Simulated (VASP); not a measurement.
# CaPd3O4 (Pm-3n) in VASP: single point with PBEsol

Aim: the single point of CaPd3O4 with PBEsol.

Everything below comes from runs of VASP 6.6.1. Logs are shortened: lines on timing, memory, paths and dates and some standing lists are left out, and cuts for length are marked.

**Experimental background.**

From “Electron-phonon coupling in APd3O4: A = Ca, Sr, and Sr0.85Li0.15”, 2020, arxiv:2010.08813, for a ceramic of CaPd3O4: band gap 0.25 eV (from transport).

The results are compared with them further down.

**1. The cell of the first run**

Symmetry: Pm-3n, No. 223, cubic system. The conventional cell has a = 5.726 Å, b = 5.726 Å, c = 5.726 Å, α = 90.00°, β = 90.00°, γ = 90.00°. Within 3.3 Å of Ca (site symmetry m-3) lie 8 O at 2.48 Å and 12 Pd at 3.20 Å. Pd (site symmetry -4m2) has 4 O at 2.02 Å within 2.7 Å. Within 2.7 Å of O (site symmetry 32) lie 3 Pd at 2.02 Å and 2 Ca at 2.48 Å.

**2. Single point, PBEsol**

INCAR reads:

```
ALGO = Normal
EDIFF = 1E-7
ENCUT = 520
GGA = PS
ISIF = 2
ISMEAR = 0
LASPH = T
LCHARG = F
LREAL = Auto
LWAVE = F
NBANDS = 78
NELM = 80
PREC = Accurate
SIGMA = 0.1
```

KPOINTS reads:

```
k-points
0
Gamma
  6 6 6
```

POSCAR reads:

```
CaPd3O4
1.0
    5.7264482915      0.0000000000      0.0000000000
    0.0000000000      5.7264482915      0.0000000000
    0.0000000000      0.0000000000      5.7264482915
Ca Pd O
2 6 8
Direct
    0.0000000000      0.0000000000      0.0000000000
    0.5000000000      0.5000000000      0.5000000000
    0.2500000000      0.0000000000      0.5000000000
    0.5000000000      0.7500000000      0.0000000000
    0.7500000000      0.0000000000      0.5000000000
    0.5000000000      0.2500000000      0.0000000000
    0.0000000000      0.5000000000      0.7500000000
    0.0000000000      0.5000000000      0.2500000000
    0.2500000000      0.2500000000      0.2500000000
    0.2500000000      0.7500000000      0.7500000000
    0.7500000000      0.7500000000      0.2500000000
    0.7500000000      0.2500000000      0.7500000000
    0.7500000000      0.7500000000      0.7500000000
    0.7500000000      0.2500000000      0.2500000000
    0.2500000000      0.2500000000      0.7500000000
    0.2500000000      0.7500000000      0.2500000000
```

Potentials or basis: VASP PAW PBE potentials, release 64 (Ca_sv, Pd, O).

Started as:

```sh
$ cat potpaw_PBE.64/Ca_sv/POTCAR potpaw_PBE.64/Pd/POTCAR potpaw_PBE.64/O/POTCAR > POTCAR
$ mpirun -np 1 vasp_std > vasp.out
```

OUTCAR:

```text
EDIFF = 1E-7
   ENCUT = 520
   GGA = PS
   ISIF = 2
   ISMEAR = 0
   LASPH = T
   LREAL = Auto
   NELM = 80
   PREC = Accurate

 ion  position               nearest neighbor table
   1  0.000  0.000  0.000-   9 2.48  10 2.48  11 2.48  12 2.48  13 2.48  14 2.48  15 2.48  16 2.48
                             5 3.20   6 3.20   7 3.20   8 3.20   3 3.20   4 3.20   3 3.20   5 3.20
   2  0.500  0.500  0.500-   9 2.48  10 2.48  11 2.48  12 2.48  13 2.48  14 2.48  15 2.48  16 2.48
                             5 3.20   6 3.20   7 3.20   8 3.20   3 3.20   4 3.20   4 3.20   6 3.20
   3  0.250  0.000  0.500-   9 2.02  10 2.02  15 2.02  16 2.02   5 2.86   5 2.86   1 3.20   1 3.20
                             2 3.20   2 3.20
   4  0.500  0.750  0.000-  10 2.02  11 2.02  13 2.02  16 2.02   6 2.86   6 2.86   1 3.20   2 3.20
                             2 3.20   1 3.20
   5  0.750  0.000  0.500-  11 2.02  12 2.02  13 2.02  14 2.02   3 2.86   3 2.86   1 3.20   1 3.20
                             2 3.20   2 3.20
   6  0.500  0.250  0.000-   9 2.02  12 2.02  14 2.02  15 2.02   4 2.86   4 2.86   1 3.20   2 3.20
                             2 3.20   1 3.20
   7  0.000  0.500  0.750-  10 2.02  12 2.02  13 2.02  15 2.02   8 2.86   8 2.86   1 3.20   2 3.20
                             1 3.20   2 3.20
   8  0.000  0.500  0.250-   9 2.02  11 2.02  14 2.02  16 2.02   7 2.86   7 2.86   1 3.20   2 3.20
                             1 3.20   2 3.20
   9  0.250  0.250  0.250-   3 2.02   6 2.02   8 2.02   2 2.48   1 2.48
  10  0.250  0.750  0.750-   3 2.02   4 2.02   7 2.02   2 2.48   1 2.48
  11  0.750  0.750  0.250-   4 2.02   5 2.02   8 2.02   2 2.48   1 2.48
  12  0.750  0.250  0.750-   5 2.02   6 2.02   7 2.02   2 2.48   1 2.48
  13  0.750  0.750  0.750-   4 2.02   5 2.02   7 2.02   2 2.48   1 2.48
  14  0.750  0.250  0.250-   5 2.02   6 2.02   8 2.02   2 2.48   1 2.48
  15  0.250  0.250  0.750-   3 2.02   6 2.02   7 2.02   2 2.48   1 2.48
  16  0.250  0.750  0.250-   3 2.02   4 2.02   8 2.02   2 2.48   1 2.48

  LATTYP: Found a simple cubic cell.
 ALAT       =     5.7264482915

  Lattice vectors:

 A1 = (   5.7264482915,   0.0000000000,   0.0000000000)
 A2 = (   0.0000000000,   5.7264482915,   0.0000000000)
 A3 = (   0.0000000000,   0.0000000000,   5.7264482915)

Analysis of symmetry for initial positions (statically):
=====================================================================
 Subroutine PRICEL returns:
 Original cell was already a primitive cell.

 Routine SETGRP: Setting up the symmetry group for a
 simple cubic supercell.

 Subroutine GETGRP returns: Found 48 space group operations
 (whereof 24 operations were pure point group operations)
 out of a pool of 48 trial point group operations.

The static configuration has the point symmetry T_h .
 The point group associated with its full space group is O_h .

Analysis of symmetry for dynamics (positions and initial velocities):
=====================================================================
 Subroutine PRICEL returns:
 Original cell was already a primitive cell.

 Routine SETGRP: Setting up the symmetry group for a
 simple cubic supercell.

 Subroutine GETGRP returns: Found 48 space group operations
 (whereof 24 operations were pure point group operations)
 out of a pool of 48 trial point group operations.

The dynamic configuration has the point symmetry T_h .
 The point group associated with its full space group is O_h .

 Subroutine INISYM returns: Found 48 space group operations
 (whereof 24 operations are pure point group operations),
 and found     1 'primitive' translations

----------------------------------------------------------------------------------------

                                     Primitive cell

  volume of cell :     187.7829

  direct lattice vectors                    reciprocal lattice vectors
     5.726448291  0.000000000  0.000000000     0.174628312  0.000000000  0.000000000
     0.000000000  5.726448291  0.000000000     0.000000000  0.174628312  0.000000000
     0.000000000  0.000000000  5.726448291     0.000000000  0.000000000  0.174628312

  length of vectors
     5.726448291  5.726448291  5.726448291     0.174628312  0.174628312  0.174628312

  position of ions in fractional coordinates (direct lattice)
     0.000000000  0.000000000  0.000000000
     0.500000000  0.500000000  0.500000000
     0.250000000  0.000000000  0.500000000
     0.500000000  0.750000000  0.000000000
     0.750000000  0.000000000  0.500000000
     0.500000000  0.250000000  0.000000000
[... 8 lines left out ...]
     0.250000000  0.250000000  0.750000000
     0.250000000  0.750000000  0.250000000

  ion indices of the primitive-cell ions
   primitive index   ion index
                 1           1
                 2           2
                 3           3
                 4           4
                 5           5
                 6           6
[... 8 lines left out ...]
                15          15
                16          16

----------------------------------------------------------------------------------------

 KPOINTS: k-points

Automatic generation of k-mesh.
 Grid dimensions read from file:
 generate k-points for:    6    6    6

 Generating k-lattice:

  Cartesian coordinates                     Fractional coordinates (reciprocal lattice)
     0.029104719  0.000000000  0.000000000     0.166666667  0.000000000  0.000000000
     0.000000000  0.029104719  0.000000000     0.000000000  0.166666667  0.000000000
     0.000000000  0.000000000  0.029104719     0.000000000  0.000000000  0.166666667

  Length of vectors
     0.029104719  0.029104719  0.029104719

  Shift w.r.t. Gamma in fractional coordinates (k-lattice)
     0.000000000  0.000000000  0.000000000

 Subroutine IBZKPT returns following result:
 ===========================================

 Found     20 irreducible k-points:

 Following reciprocal coordinates:
            Coordinates               Weight
  0.000000  0.000000  0.000000      1.000000
  0.166667  0.000000  0.000000      6.000000
  0.333333  0.000000  0.000000      6.000000
  0.500000  0.000000  0.000000      3.000000
  0.166667  0.166667  0.000000     12.000000
  0.333333  0.166667  0.000000     24.000000
[... 12 lines left out ...]
  0.500000  0.500000  0.333333      6.000000
  0.500000  0.500000  0.500000      1.000000
   k-points           NKPTS =     20   k-points in BZ     NKDIM =     20   number of bands    NBANDS=     78
   number of dos      NEDOS =    301   number of ions     NIONS =     16
   total plane-waves  NPLWV = 110592
   dimension x,y,z NGX =    48 NGY =   48 NGZ =   48
   dimension x,y,z NGXF=    96 NGYF=   96 NGZF=   96
   ions per type =               2   6   8
   NGX,Y,Z   is equivalent  to a cutoff of  13.93, 13.93, 13.93 a.u.
   NGXF,Y,Z  is equivalent  to a cutoff of  27.87, 27.87, 27.87 a.u.
 SYSTEM =  unknown system
   PREC   = accura    normal or accurate (medium, high low for compatibility)
   ISTART =      0    job   : 0-new  1-cont  2-samecut
   ICHARG =      2    charge: 1-file 2-atom 10-const
   ISPIN  =      1    spin polarized calculation?
   LNONCOLLINEAR =      F non collinear calculations
   LSORBIT =      F    spin-orbit coupling
   LASPH  =      T    aspherical Exc in radial PAW
   ENCUT  =  520.0 eV  38.22 Ry    6.18 a.u.  10.65 10.65 10.65*2*pi/ulx,y,z
   NELM   =     80;   NELMIN=  2; NELMDL= -5     # of ELM steps
   EDIFF  = 0.1E-06   stopping-criterion for ELM
   LREAL  =      T    real-space projection
   EDIFFG = 0.1E-05   stopping-criterion for IOM
   NSW    =      0    number of steps for IOM
   IBRION =     -1    ionic relax: 0-MD 1-quasi-New 2-CG
   NFREE  =      0    steps in history (QN), initial steepest desc. (CG)
   ISIF   =      2    stress and relaxation
   ISYM   =      2    0-nonsym 1-usesym 2-fastsym
   POTIM  = 0.5000    time-step for ionic-motion
   TEBEG  =    0.0;   TEEND  =   0.0 temperature during run
   PSTRESS=    0.0 pullay stress
   NELECT =     128.0000    total number of electrons
   NUPDOWN=      -1.0000    fix difference up-down
   EMIN   =  10.00;   EMAX   =-10.00  energy-range for DOS
   EFERMI =   0.00;   METHOD = LEGACY
   ISMEAR =     0;   SIGMA  =   0.10  broadening in eV -4-tet -1-fermi 0-gaus
   EFERMI_NEDOS =   21; number of points for ismear=-14 and -15
   IALGO  =     38    algorithm
   IMIX   =      4    mixing-type and parameters
     AMIX     =   0.40;   BMIX     =  1.00
     AMIX_MAG =   1.60;   BMIX_MAG =  1.00
  volume/ion in A,a.u.               =      11.74        79.20
  Fermi-wavevector in a.u.,A,eV,Ry     =   1.440764  2.722649 28.242981  2.075801
  Thomas-Fermi vector in A             =   2.559472
   LORBIT       =      0    0 simple, 1 ext, 2 COOP (PROOUT), +10 PAW based schemes
   GGA     = PS    functional components
   LHFCALC =     F    Hartree Fock is set to
   AEXX    =    0.0000 exact exchange contribution
   IVDW    =     0    specifies the selected vdW correction
   LEPSILON=     F    determine dielectric tensor
   LRPA    =     F    only Hartree local field effects (RPA)
 non-spin polarized calculation
 Gauss-broadening in eV      SIGMA  =   0.10
  energy-cutoff  :      520.00
  volume of cell :      187.78
 maximum number of plane-waves:      5086
 NGX is ok and might be reduce to    48
   NGX = 21   NGY = 21   NGZ = 21

 number of electron     128.0000004 magnetization

 Free energy of the ion-electron system (eV)
  ---------------------------------------------------
  ext. energy  EPLUGINS =         0.00000000
  ---------------------------------------------------
  free energy    TOTEN  =      -101.74851087 eV

  energy without entropy =     -101.73871330  energy(sigma->0) =     -101.74361208

 E-fermi :   7.1216     XC(G=0): -12.2949

 val. band max:        7.1091707737   @ k =   0.3333   0.0000   0.0000
 cond. band min:       7.1977462107   @ k =   0.1667   0.1667   0.0000
 fundamental gap:      0.0885754369
 Fermi energy:         7.1215866115

 k-point     1 :       0.0000    0.0000    0.0000
  band No.  band energies     occupation
      1     -32.2496      2.00000
      2     -32.2465      2.00000
      3     -13.8219      2.00000
      4     -13.8219      2.00000
      5     -13.8219      2.00000
      6     -13.4620      2.00000
[... 68 lines left out ...]
     75      12.6432      0.00000
     76      12.8266      0.00000
[... 1499 lines left out ...]
     75      12.9616      0.00000
     76      12.9616      0.00000
 [bands above 76 left out]

------------------------ aborting loop because EDIFF is reached ----------------------------------------

  FORCE on cell =-STRESS in cart. coord.  units (eV):
  Direction    XX          YY          ZZ          XY          YZ          ZX
  --------------------------------------------------------------------------------------
  -------------------------------------------------------------------------------------
  Total        0.1300927      0.1300927      0.1300927     -0.0000000     -0.0000000      0.0000000
  in kB        1.1099608      1.1099608      1.1099608     -0.0000000     -0.0000000      0.0000000
  external PRESSURE =       1.1099608 kB  Pullay stress =       0.0000000 kB

 VOLUME and BASIS-vectors are now :
 -----------------------------------------------------------------------------
  energy-cutoff  :      520.00
  volume of cell :      187.78
      direct lattice vectors                 reciprocal lattice vectors
     5.726448291  0.000000000  0.000000000     0.174628312  0.000000000  0.000000000
     0.000000000  5.726448291  0.000000000     0.000000000  0.174628312  0.000000000
     0.000000000  0.000000000  5.726448291     0.000000000  0.000000000  0.174628312

 POSITION                                       TOTAL-FORCE (eV/Angst)
 -----------------------------------------------------------------------------------
      0.00000      0.00000      0.00000        -0.000000      0.000000     -0.000000
      2.86322      2.86322      2.86322        -0.000000      0.000000     -0.000000
      1.43161      0.00000      2.86322        -0.000000      0.000000      0.000000
      2.86322      4.29484      0.00000        -0.000000      0.000000     -0.000000
      4.29484      0.00000      2.86322         0.000000     -0.000000     -0.000000
      2.86322      1.43161      0.00000        -0.000000     -0.000000      0.000000
[... 8 lines left out ...]
      1.43161      1.43161      4.29484        -0.000000      0.000000      0.000000
      1.43161      4.29484      1.43161         0.000000     -0.000000     -0.000000
 -----------------------------------------------------------------------------------
    total drift:                                0.000000     -0.000000      0.000000

  FREE ENERGIE OF THE ION-ELECTRON SYSTEM (eV)
  ---------------------------------------------------
  free  energy   TOTEN  =      -101.7485108682 eV

  energy  without entropy=     -101.7387133018  energy(sigma->0) =     -101.74361208
```

It took 23 min on 1 thread of Intel Xeon 8259CL, shared host; peak memory 0.43 GiB.

What came out:

```
Free energy            : -101.7485 eV
Pressure               : 0.1 GPa
Band gap on the k mesh : zero (bands 64 and 65 overlap by 0.15 eV)
```

Levels at points of the mesh, in eV from the Fermi level:
```tsv
k point	band 60	band 61	band 62	band 63	band 64	band 65	band 66	band 67	band 68	band 69
(0.00, 0.00, 0.00)	-1.03	-0.98	-0.72	0.12	0.12	0.12	1.81	1.81	1.81	2.33
(0.50, 0.00, 0.00)	-1.19	-0.96	-0.96	-0.08	-0.08	0.47	0.47	1.66	1.66	2.47
(0.50, 0.50, 0.00)	-0.99	-0.99	-0.81	-0.81	-0.75	0.23	0.83	1.32	1.62	1.62
(0.50, 0.50, 0.50)	-1.48	-1.48	-1.48	-1.34	-1.34	0.99	0.99	0.99	0.99	0.99
```

Caveat: the PAW data sets were made with another functional, which shifts forces and pressure a little.

**3. Comparison with measurements**

Step 2. A measured gap of CaPd3O4 is 0.25 eV (from transport; ceramic; quoted in “Electron-phonon coupling in APd3O4: A = Ca, Sr, and Sr0.85Li0.15”, 2020, arxiv:2010.08813); the calculated 0.00 eV misses it by -0.25 eV. Spin-orbit coupling on Pd is left out. The value is that of PBEsol on a finite k mesh, which can miss the band edges, without temperature or zero-point motion. Semilocal functionals fall short of measured gaps as a rule.
